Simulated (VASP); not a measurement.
# BaSn5 (P6/mmm) in VASP: single point with PBEsol

Aim: the single point of BaSn5 with PBEsol.

Everything below comes from runs of VASP 6.6.1. Logs are shortened: lines on timing, memory, paths and dates and some standing lists are left out, and cuts for length are marked.

## 1. The structure

It takes space group P6/mmm (No. 191, hexagonal). Conventional cell: a = 5.387 Å, b = 5.387 Å, c = 7.313 Å, α = 90.00°, β = 90.00°, γ = 120.00°. Ba (site symmetry 6/mmm) has 14 Sn at 3.66 to 3.79 Å as nearest neighbours. Around Sn (site symmetry 3m) lie 4 Sn at 2.98 to 3.11 Å. Around Sn (site symmetry 6/mmm) lie 12 Sn at 3.45 Å and 2 Ba at 3.66 Å.

The cell is a database's computed one.

## 2. Single point, PBEsol

INCAR reads:

```
PREC = Accurate ; ENCUT = 520
EDIFF = 1E-6 ; ISMEAR = 0
SIGMA = 0.1 ; LREAL = False
LASPH = True ; NELM = 100
ALGO = Fast ; ISIF = 2
LWAVE = False ; LCHARG = False
GGA = PS ; NBANDS = 49
```

KPOINTS reads:

```
regular mesh
0
Gamma
  6 6 4
```

POSCAR reads:

```
BaSn5
1.0
    5.3873463238      0.0000000000      0.0000000000
   -2.6936731619      4.6655787754      0.0000000000
    0.0000000000      0.0000000000      7.3130572600
Ba Sn
1 5
Direct
    0.0000000000      0.0000000000      0.5000000000
    0.6666666700      0.3333333300      0.7959949600
    0.0000000000      0.0000000000      0.0000000000
    0.6666666700      0.3333333300      0.2040050400
    0.3333333300      0.6666666700      0.2040050400
    0.3333333300      0.6666666700      0.7959949600
```

Potentials or basis: VASP PAW PBE potentials, release 64 (Ba_sv, Sn_d).

Command:

```
$ cat potpaw_PBE.64/Ba_sv/POTCAR potpaw_PBE.64/Sn_d/POTCAR > POTCAR
$ mpirun -np 1 vasp_std > vasp.out
```

OUTCAR:

```text
PREC = Accurate
   ENCUT = 520
   EDIFF = 1E-6
   ISMEAR = 0
   LREAL = False
   LASPH = True
   NELM = 100
   ISIF = 2
   GGA = PS

 ion  position               nearest neighbor table
   1  0.000  0.000  0.500-   3 3.66   3 3.66   4 3.79   5 3.79   6 3.79   2 3.79   2 3.79   4 3.79
                             5 3.79   6 3.79   2 3.79   4 3.79   5 3.79   6 3.79
   2  0.667  0.333  0.796-   4 2.98   6 3.11   6 3.11   6 3.11   3 3.45   3 3.45   3 3.45   1 3.79
                             1 3.79   1 3.79
   3  0.000  0.000  0.000-   2 3.45   4 3.45   5 3.45   6 3.45   2 3.45   4 3.45   5 3.45   6 3.45
                             2 3.45   4 3.45   5 3.45   6 3.45   1 3.66   1 3.66
   4  0.667  0.333  0.204-   2 2.98   5 3.11   5 3.11   5 3.11   3 3.45   3 3.45   3 3.45   1 3.79
                             1 3.79   1 3.79
   5  0.333  0.667  0.204-   6 2.98   4 3.11   4 3.11   4 3.11   3 3.45   3 3.45   3 3.45   1 3.79
                             1 3.79   1 3.79
   6  0.333  0.667  0.796-   5 2.98   2 3.11   2 3.11   2 3.11   3 3.45   3 3.45   3 3.45   1 3.79
                             1 3.79   1 3.79

  LATTYP: Found a hexagonal cell.
 ALAT       =     5.3873463238
 C/A-ratio  =     1.3574507411

  Lattice vectors:

 A1 = (   5.3873463238,   0.0000000000,   0.0000000000)
 A2 = (  -2.6936731619,   4.6655787754,   0.0000000000)
 A3 = (   0.0000000000,   0.0000000000,   7.3130572600)

Analysis of symmetry for initial positions (statically):
=====================================================================
 Subroutine PRICEL returns:
 Original cell was already a primitive cell.

 Routine SETGRP: Setting up the symmetry group for a
 hexagonal supercell.

 Subroutine GETGRP returns: Found 24 space group operations
 (whereof 24 operations were pure point group operations)
 out of a pool of 24 trial point group operations.

The static configuration has the point symmetry D_6h.

Analysis of symmetry for dynamics (positions and initial velocities):
=====================================================================
 Subroutine PRICEL returns:
 Original cell was already a primitive cell.

 Routine SETGRP: Setting up the symmetry group for a
 hexagonal supercell.

 Subroutine GETGRP returns: Found 24 space group operations
 (whereof 24 operations were pure point group operations)
 out of a pool of 24 trial point group operations.

The dynamic configuration has the point symmetry D_6h.

 Subroutine INISYM returns: Found 24 space group operations
[... 104 lines left out ...]
   NSW    =      0    number of steps for IOM
   IBRION =     -1    ionic relax: 0-MD 1-quasi-New 2-CG
   NFREE  =      0    steps in history (QN), initial steepest desc. (CG)
   ISIF   =      2    stress and relaxation
   ISYM   =      2    0-nonsym 1-usesym 2-fastsym
   POTIM  = 0.5000    time-step for ionic-motion
   TEBEG  =    0.0;   TEEND  =   0.0 temperature during run
   PSTRESS=    0.0 pullay stress
   NELECT =      80.0000    total number of electrons
   NUPDOWN=      -1.0000    fix difference up-down
   EMIN   =  10.00;   EMAX   =-10.00  energy-range for DOS
   EFERMI =   0.00;   METHOD = LEGACY
   ISMEAR =     0;   SIGMA  =   0.10  broadening in eV -4-tet -1-fermi 0-gaus
   EFERMI_NEDOS =   21; number of points for ismear=-14 and -15
   IALGO  =     68    algorithm
   IMIX   =      4    mixing-type and parameters
     AMIX     =   0.40;   BMIX     =  1.00
     AMIX_MAG =   1.60;   BMIX_MAG =  1.00
  volume/ion in A,a.u.               =      30.64       206.74
  Fermi-wavevector in a.u.,A,eV,Ry     =   1.240638  2.344466 20.941846  1.539182
  Thomas-Fermi vector in A             =   2.375070
   LORBIT       =      0    0 simple, 1 ext, 2 COOP (PROOUT), +10 PAW based schemes
   GGA     = PS    functional components
   LHFCALC =     F    Hartree Fock is set to
   AEXX    =    0.0000 exact exchange contribution
   IVDW    =     0    specifies the selected vdW correction
   LEPSILON=     F    determine dielectric tensor
   LRPA    =     F    only Hartree local field effects (RPA)
 non-spin polarized calculation
 RMM-DIIS sequential band-by-band and
 Gauss-broadening in eV      SIGMA  =   0.10
  energy-cutoff  :      520.00
  volume of cell :      183.81
 maximum number of plane-waves:      4992
   NGX = 21   NGY = 21   NGZ = 27

 number of electron      80.0000031 magnetization

 Free energy of the ion-electron system (eV)
  ---------------------------------------------------
  ext. energy  EPLUGINS =         0.00000000
  ---------------------------------------------------
  free energy    TOTEN  =       -25.45665866 eV

  energy without entropy =      -25.43989663  energy(sigma->0) =      -25.44827765

 E-fermi :   6.3344     XC(G=0):  -9.9215

 val. band max:        6.3149328188   @ k =   0.3333   0.0000   0.5000
 cond. band min:       6.3402192771   @ k =   0.1667   0.1667   0.0000
 fundamental gap:      0.0252864583
 Fermi energy:         6.3344485191

 k-point     1 :       0.0000    0.0000    0.0000
  band No.  band energies     occupation
      1     -21.8204      2.00000
      2     -15.0223      2.00000
      3     -14.9575      2.00000
      4     -14.9575      2.00000
      5     -14.9229      2.00000
      6     -14.9229      2.00000
[... 1081 lines left out ...]
     48      10.7212      0.00000
     49      11.0121      0.00000

------------------------ aborting loop because EDIFF is reached ----------------------------------------

  FORCE on cell =-STRESS in cart. coord.  units (eV):
  Direction    XX          YY          ZZ          XY          YZ          ZX
  --------------------------------------------------------------------------------------
  -------------------------------------------------------------------------------------
  Total       -1.1886653     -1.1886653     -3.1925663     -0.0000000     -0.0000000      0.0000000
  in kB      -10.3607399    -10.3607399    -27.8273027     -0.0000000     -0.0000000      0.0000000
  external PRESSURE =     -16.1829275 kB  Pullay stress =       0.0000000 kB

 VOLUME and BASIS-vectors are now :
 -----------------------------------------------------------------------------
  energy-cutoff  :      520.00
  volume of cell :      183.81
      direct lattice vectors                 reciprocal lattice vectors
     5.387346324  0.000000000  0.000000000     0.185620144  0.107167840  0.000000000
    -2.693673162  4.665578775  0.000000000     0.000000000  0.214335680  0.000000000
     0.000000000  0.000000000  7.313057260     0.000000000  0.000000000  0.136741716

 POSITION                                       TOTAL-FORCE (eV/Angst)
 -----------------------------------------------------------------------------------
      0.00000      0.00000      3.65653        -0.000000      0.000000     -0.000000
      2.69367      1.55519      5.82116        -0.000000     -0.000000      0.091484
      0.00000      0.00000      0.00000        -0.000000      0.000000     -0.000000
      2.69367      1.55519      1.49190        -0.000000     -0.000000     -0.091484
     -0.00000      3.11039      1.49190         0.000000      0.000000     -0.091484
     -0.00000      3.11039      5.82116         0.000000      0.000000      0.091484
 -----------------------------------------------------------------------------------
    total drift:                                0.000000     -0.000000      0.000000

  FREE ENERGIE OF THE ION-ELECTRON SYSTEM (eV)
  ---------------------------------------------------
  free  energy   TOTEN  =       -25.4566586622 eV

  energy  without entropy=      -25.4398966290  energy(sigma->0) =      -25.44827765
```

stdout:

```text
POSCAR found type information on POSCAR BaSn
 POSCAR found :  2 types and       6 ions
 scaLAPACK will be used
 -----------------------------------------------------------------------------
|                                                                             |
|                                                                             |
|     You enforced a specific xc type in the INCAR file but a different       |
|     I HOPE YOU KNOW WHAT YOU ARE DOING!                                     |
|                                                                             |
 -----------------------------------------------------------------------------

 LDA part: xc-table for (Slater+PW92), standard interpolation
 POSCAR, INCAR and KPOINTS ok, starting setup
 FFT: planning ... GRIDC
 FFT: planning ... GRID_SOFT
 FFT: planning ... GRID
 WAVECAR not read
 entering main loop
WARNING in EDDRMM: call to ZHEGV failed, returncode =   8  4     38
WARNING in EDDRMM: call to ZHEGV failed, returncode =   8  4     47
WARNING in EDDRMM: call to ZHEGV failed, returncode =   6  3     37
WARNING in EDDRMM: call to ZHEGV failed, returncode =   6  3     37
```

Wall time 4.8 min (1 thread of Intel Xeon Platinum 8488C (Sapphire Rapids), shared host); peak memory 0.38 GiB.

Results:

```yaml
Free_energy: -25.4567 eV
Pressure: -1.6 GPa
Largest_force: 0.091 eV/Å
Band_gap_on_the_k_mesh: none (metal or under the smearing width)
```

Forces in eV/Å, atoms in the order of the input:
```
Ba   0.000  0.000  0.000
Sn   0.000  0.000  0.091
Sn   0.000  0.000  0.000
Sn   0.000  0.000 -0.091
Sn   0.000  0.000 -0.091
Sn   0.000  0.000  0.091
```

Caveat: the PAW data sets were made with another functional, which shifts forces and pressure a little.
